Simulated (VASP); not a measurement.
# YCuSi2Ni (I-4m2) in VASP: single point with PBEsol

Aim: the single point of YCuSi2Ni with PBEsol.

All numbers are computed with VASP 6.6.1; they aren't measurements. Logs are shortened: lines on timing, memory, paths and dates and some standing lists are left out, and cuts for length are marked.

## 1. The cell of the first run

The structure is tetragonal, space group I-4m2 (No. 119). Conventional cell: a = 3.981 Å, b = 3.981 Å, c = 9.809 Å, α = 90.00°, β = 90.00°, γ = 90.00°. Within 4.0 Å of Y (site symmetry -4m2) lie 10 Si at 3.06 to 3.71 Å and 4 Cu at 3.16 Å and 4 Ni at 3.16 Å and 4 Y at 3.98 Å. Si (site symmetry 2mm) has 2 Cu at 2.35 Å and 2 Ni at 2.35 Å and 1 Si at 2.39 Å and 4 Y at 3.06 Å within 3.1 Å. Cu (site symmetry -4m2) has 4 Si at 2.35 Å and 4 Ni at 2.82 Å and 4 Y at 3.16 Å within 3.2 Å. Ni (site symmetry -4m2) has 4 Si at 2.35 Å and 4 Cu at 2.82 Å and 4 Y at 3.16 Å within 3.2 Å.

## 2. Single point, PBEsol

INCAR

```
SYSTEM = YCuSi2Ni
ALGO = Fast
EDIFF = 1E-7
ENCUT = 520
GGA = PS
ISIF = 2
ISMEAR = 0
LASPH = .True.
LCHARG = .True.
LELF = .True.
LREAL = .False.
LVHAR = .True.
LWAVE = .False.
NBANDS = 28
NELM = 60
PREC = Accurate
SIGMA = 0.05
```

KPOINTS

```
k-points
0
Gamma
  10 10 10
  0 0 0
```

POSCAR

```
YCuSi2Ni
1.0
    0.0000000000     -3.9812840000      0.0000000000
    3.9812840000      0.0000000000      0.0000000000
   -1.9906420000      1.9906420000      4.9046240000
Y Si Cu Ni
1 2 1 1
Direct
    0.0000000000      0.0000000000      0.0000000000
    0.6220780000      0.6220780000      0.2441560000
    0.3779220000      0.3779220000      0.7558440000
    0.2500000000      0.7500000000      0.5000000000
    0.7500000000      0.2500000000      0.5000000000
```

Potentials or basis: VASP PAW PBE potentials, release 64 (Y_sv, Si, Cu, Ni).

Run with:

```bash
> cat potpaw_PBE.64/Y_sv/POTCAR potpaw_PBE.64/Si/POTCAR potpaw_PBE.64/Cu/POTCAR potpaw_PBE.64/Ni/POTCAR > POTCAR
> mpirun -np 1 vasp_std > vasp.out
```

OUTCAR:

```text
SYSTEM = YCuSi2Ni
   EDIFF = 1E-7
   ENCUT = 520
   GGA = PS
   ISIF = 2
   ISMEAR = 0
   LASPH = .True.
   LREAL = .False.
   NELM = 60
   PREC = Accurate

 ion  position               nearest neighbor table
   1  0.000  0.000  0.000-   2 3.06   3 3.06   2 3.06   2 3.06   3 3.06   3 3.06   2 3.06   3 3.06
                             5 3.16   4 3.16   4 3.16   5 3.16   5 3.16   4 3.16   5 3.16   4 3.16
   2  0.622  0.622  0.244-   4 2.35   5 2.35   4 2.35   5 2.35   3 2.39   1 3.06   1 3.06   1 3.06
                             1 3.06   1 3.71
   3  0.378  0.378  0.756-   4 2.35   5 2.35   4 2.35   5 2.35   2 2.39   1 3.06   1 3.06   1 3.06
                             1 3.06   1 3.71
   4  0.250  0.750  0.500-   3 2.35   2 2.35   3 2.35   2 2.35   5 2.82   5 2.82   5 2.82   5 2.82
                             1 3.16   1 3.16   1 3.16   1 3.16
   5  0.750  0.250  0.500-   3 2.35   2 2.35   3 2.35   2 2.35   4 2.82   4 2.82   4 2.82   4 2.82
                             1 3.16   1 3.16   1 3.16   1 3.16

  LATTYP: Found a body centered tetragonal cell.
 ALAT       =     3.9812840000
 C/A-ratio  =     2.4638403088

  Lattice vectors:

 A1 = (  -1.9906420000,  -1.9906420000,  -4.9046240000)
 A2 = (   1.9906420000,   1.9906420000,  -4.9046240000)
 A3 = (   1.9906420000,  -1.9906420000,   4.9046240000)

Analysis of symmetry for initial positions (statically):
=====================================================================
 Subroutine PRICEL returns:
 Original cell was already a primitive cell.

 Routine SETGRP: Setting up the symmetry group for a
 body centered tetragonal supercell.

 Subroutine GETGRP returns: Found  8 space group operations
 (whereof  8 operations were pure point group operations)
 out of a pool of 16 trial point group operations.

The static configuration has the point symmetry D_2d.

Analysis of symmetry for dynamics (positions and initial velocities):
=====================================================================
 Subroutine PRICEL returns:
 Original cell was already a primitive cell.

 Routine SETGRP: Setting up the symmetry group for a
 body centered tetragonal supercell.

 Subroutine GETGRP returns: Found  8 space group operations
 (whereof  8 operations were pure point group operations)
 out of a pool of 16 trial point group operations.

The dynamic configuration has the point symmetry D_2d.

 Subroutine INISYM returns: Found  8 space group operations
 (whereof  8 operations are pure point group operations),
 and found     1 'primitive' translations

----------------------------------------------------------------------------------------

                                     Primitive cell

  volume of cell :      77.7413

  direct lattice vectors                    reciprocal lattice vectors
     0.000000000 -3.981284000  0.000000000     0.000000000 -0.251175249  0.101944614
     3.981284000  0.000000000  0.000000000     0.251175249  0.000000000  0.101944614
    -1.990642000  1.990642000  4.904624000     0.000000000  0.000000000  0.203889228

  length of vectors
     3.981284000  3.981284000  5.655143475     0.271075100  0.271075100  0.203889228

  position of ions in fractional coordinates (direct lattice)
     0.000000000  0.000000000  0.000000000
     0.622078000  0.622078000  0.244156000
     0.377922000  0.377922000  0.755844000
     0.250000000  0.750000000  0.500000000
     0.750000000  0.250000000  0.500000000

  ion indices of the primitive-cell ions
   primitive index   ion index
                 1           1
                 2           2
                 3           3
                 4           4
                 5           5

----------------------------------------------------------------------------------------

 KPOINTS: k-points

Automatic generation of k-mesh.
 Grid dimensions read from file:
 generate k-points for:   10   10   10

 Generating k-lattice:

  Cartesian coordinates                     Fractional coordinates (reciprocal lattice)
     0.000000000 -0.025117525  0.010194461     0.100000000  0.000000000  0.000000000
     0.025117525  0.000000000  0.010194461     0.000000000  0.100000000  0.000000000
     0.000000000  0.000000000  0.020388923     0.000000000  0.000000000  0.100000000

  Length of vectors
     0.027107510  0.027107510  0.020388923

  Shift w.r.t. Gamma in fractional coordinates (k-lattice)
     0.000000000  0.000000000  0.000000000

 Subroutine IBZKPT returns following result:
 ===========================================

 Found    102 irreducible k-points:

 Following reciprocal coordinates:
            Coordinates               Weight
  0.000000  0.000000  0.000000      1.000000
  0.100000  0.000000 -0.000000      8.000000
  0.200000  0.000000 -0.000000      8.000000
  0.300000  0.000000  0.000000      8.000000
  0.400000  0.000000 -0.000000      8.000000
  0.500000  0.000000 -0.000000      4.000000
[... 16 lines left out ...]
  0.300000  0.300000  0.000000      8.000000
  0.400000  0.300000  0.000000     16.000000
 [... further k-points ...]
   k-points           NKPTS =    102   k-points in BZ     NKDIM =    102   number of bands    NBANDS=     28
   number of dos      NEDOS =    301   number of ions     NIONS =      5
   total plane-waves  NPLWV =  37800
   dimension x,y,z NGX =    30 NGY =   30 NGZ =   42
   dimension x,y,z NGXF=    60 NGYF=   60 NGZF=   84
   ions per type =               1   2   1   1
   NGX,Y,Z   is equivalent  to a cutoff of  12.53, 12.53, 12.35 a.u.
   NGXF,Y,Z  is equivalent  to a cutoff of  25.05, 25.05, 24.69 a.u.
 SYSTEM =  YCuSi2Ni
   PREC   = accura    normal or accurate (medium, high low for compatibility)
   ISTART =      0    job   : 0-new  1-cont  2-samecut
   ICHARG =      2    charge: 1-file 2-atom 10-const
   ISPIN  =      1    spin polarized calculation?
   LNONCOLLINEAR =      F non collinear calculations
   LSORBIT =      F    spin-orbit coupling
   LASPH  =      T    aspherical Exc in radial PAW
   ENCUT  =  520.0 eV  38.22 Ry    6.18 a.u.   7.40  7.40 10.51*2*pi/ulx,y,z
   NELM   =     60;   NELMIN=  2; NELMDL= -5     # of ELM steps
   EDIFF  = 0.1E-06   stopping-criterion for ELM
   LREAL  =      F    real-space projection
   EDIFFG = 0.1E-05   stopping-criterion for IOM
   NSW    =      0    number of steps for IOM
   IBRION =     -1    ionic relax: 0-MD 1-quasi-New 2-CG
   NFREE  =      0    steps in history (QN), initial steepest desc. (CG)
   ISIF   =      2    stress and relaxation
   ISYM   =      2    0-nonsym 1-usesym 2-fastsym
   POTIM  = 0.5000    time-step for ionic-motion
   TEBEG  =    0.0;   TEEND  =   0.0 temperature during run
   PSTRESS=    0.0 pullay stress
   NELECT =      40.0000    total number of electrons
   NUPDOWN=      -1.0000    fix difference up-down
   EMIN   =  10.00;   EMAX   =-10.00  energy-range for DOS
   EFERMI =   0.00;   METHOD = LEGACY
   ISMEAR =     0;   SIGMA  =   0.05  broadening in eV -4-tet -1-fermi 0-gaus
   EFERMI_NEDOS =   21; number of points for ismear=-14 and -15
   IALGO  =     68    algorithm
   IMIX   =      4    mixing-type and parameters
     AMIX     =   0.40;   BMIX     =  1.00
     AMIX_MAG =   1.60;   BMIX_MAG =  1.00
  volume/ion in A,a.u.               =      15.55       104.92
  Fermi-wavevector in a.u.,A,eV,Ry     =   1.311830  2.478999 23.414230  1.720897
  Thomas-Fermi vector in A             =   2.442264
   LORBIT       =      0    0 simple, 1 ext, 2 COOP (PROOUT), +10 PAW based schemes
   GGA     = PS    functional components
   LHFCALC =     F    Hartree Fock is set to
   AEXX    =    0.0000 exact exchange contribution
   IVDW    =     0    specifies the selected vdW correction
   LEPSILON=     F    determine dielectric tensor
   LRPA    =     F    only Hartree local field effects (RPA)
 non-spin polarized calculation
 RMM-DIIS sequential band-by-band and
 Gauss-broadening in eV      SIGMA  =   0.05
  energy-cutoff  :      520.00
  volume of cell :       77.74
 maximum number of plane-waves:      2131
 NGX is ok and might be reduce to    30
   NGX = 15   NGY = 15   NGZ = 21

 number of electron      40.0000007 magnetization

 Free energy of the ion-electron system (eV)
  ---------------------------------------------------
  ext. energy  EPLUGINS =         0.00000000
  ---------------------------------------------------
  free energy    TOTEN  =       -32.65467315 eV

  energy without entropy =      -32.65305273  energy(sigma->0) =      -32.65386294

 E-fermi :   7.2293     XC(G=0): -11.5096

 val. band max:        7.2087429440   @ k =   0.3000   0.0000   0.1000
 cond. band min:       7.2407838766   @ k =   0.4000   0.0000  -0.0000
 fundamental gap:      0.0320409326
 Fermi energy:         7.2292554969

 k-point     1 :       0.0000    0.0000    0.0000
  band No.  band energies     occupation
      1     -34.8478      2.00000
      2     -14.9263      2.00000
      3     -14.8606      2.00000
      4     -14.8606      2.00000
      5      -3.7018      2.00000
      6       0.5900      2.00000
[... 20 lines left out ...]
     27      11.8853      0.00000
     28      12.6436      0.00000

 k-point     2 :       0.1000    0.0000   -0.0000
  band No.  band energies     occupation
      1     -34.8472      2.00000
      2     -14.9252      2.00000
      3     -14.8756      2.00000
      4     -14.8591      2.00000
      5      -3.5928      2.00000
      6       0.4571      2.00000
[... 20 lines left out ...]
     27      12.1839      0.00000
     28      12.5392      0.00000

 k-point     3 :       0.2000    0.0000   -0.0000
  band No.  band energies     occupation
      1     -34.8455      2.00000
      2     -14.9225      2.00000
      3     -14.9143      2.00000
      4     -14.8550      2.00000
      5      -3.2789      2.00000
      6       0.1912      2.00000
[... 20 lines left out ...]
     27      12.1922      0.00000
     28      12.8762      0.00000

 k-point     4 :       0.3000    0.0000    0.0000
  band No.  band energies     occupation
      1     -34.8434      2.00000
      2     -14.9621      2.00000
      3     -14.9183      2.00000
      4     -14.8499      2.00000
      5      -2.8027      2.00000
      6      -0.1325      2.00000
[... 578 lines left out ...]
     27      12.7812      0.00000
     28      13.0198      0.00000

 k-point    23 :       0.3000    0.3000    0.0000
  band No.  band energies     occupation
      1     -34.8392      2.00000
      2     -14.9478      2.00000
      3     -14.9402      2.00000
      4     -14.9100      2.00000
      5      -2.0413      2.00000
      6      -0.4676      2.00000
[... 20 lines left out ...]
     27      12.3798      0.00000
     28      13.3265      0.00000

 k-point    24 :       0.4000    0.3000    0.0000
  band No.  band energies     occupation
      1     -34.8376      2.00000
      2     -14.9792      2.00000
      3     -14.9370      2.00000
      4     -14.9056      2.00000
      5      -1.8134      2.00000
      6      -0.3703      2.00000
[... 20 lines left out ...]
     27      12.6136      0.00000
     28      13.4476      0.00000

 [... further k-points ...]
[... 5 lines left out ...]
  --------------------------------------------------------------------------------------
  -------------------------------------------------------------------------------------
  Total       -2.6704065     -2.6704065     -2.6833634      0.0000000     -0.0000000      0.0000000
  in kB      -55.0346140    -55.0346140    -55.3016429      0.0000000     -0.0000000      0.0000000
  external PRESSURE =     -55.1236236 kB  Pullay stress =       0.0000000 kB

 VOLUME and BASIS-vectors are now :
 -----------------------------------------------------------------------------
  energy-cutoff  :      520.00
  volume of cell :       77.74
      direct lattice vectors                 reciprocal lattice vectors
     0.000000000 -3.981284000  0.000000000     0.000000000 -0.251175249  0.101944614
     3.981284000  0.000000000  0.000000000     0.251175249  0.000000000  0.101944614
    -1.990642000  1.990642000  4.904624000     0.000000000  0.000000000  0.203889228

 POSITION                                       TOTAL-FORCE (eV/Angst)
 -----------------------------------------------------------------------------------
      0.00000      0.00000      0.00000        -0.000000     -0.000000      0.000000
      1.99064     -1.99064      1.19749         0.000000     -0.000000      0.171797
     -0.00000      0.00000      3.70713         0.000000     -0.000000     -0.171797
      1.99064      0.00000      2.45231         0.000000      0.000000      0.000000
      0.00000     -1.99064      2.45231         0.000000     -0.000000      0.000000
 -----------------------------------------------------------------------------------
    total drift:                               -0.000011     -0.000011      0.000000

  FREE ENERGIE OF THE ION-ELECTRON SYSTEM (eV)
  ---------------------------------------------------
  free  energy   TOTEN  =       -32.6546731521 eV

  energy  without entropy=      -32.6530527328  energy(sigma->0) =      -32.65386294
```

Run time: 9.3 min. Hardware: 1 thread of AMD EPYC 7R43 (Zen 3), shared host; peak memory 0.37 GiB.

What came out:

```
Free energy            : -32.6547 eV
Pressure               : -5.5 GPa
Largest force          : 0.172 eV/Å
Band gap on the k mesh : zero (bands 20 and 21 overlap by 1.59 eV)
```

Forces on the atoms (eV/Å):
```
Y    0.000  0.000  0.000
Si   0.000  0.000  0.172
Si   0.000  0.000 -0.172
Cu   0.000  0.000  0.000
Ni   0.000  0.000  0.000
```

Caveat: the cell stands under tension; the PAW data sets were made with another functional, which shifts forces and pressure a little. Spin polarisation is off, so any magnetic state and its effect on volume and gap are missing.
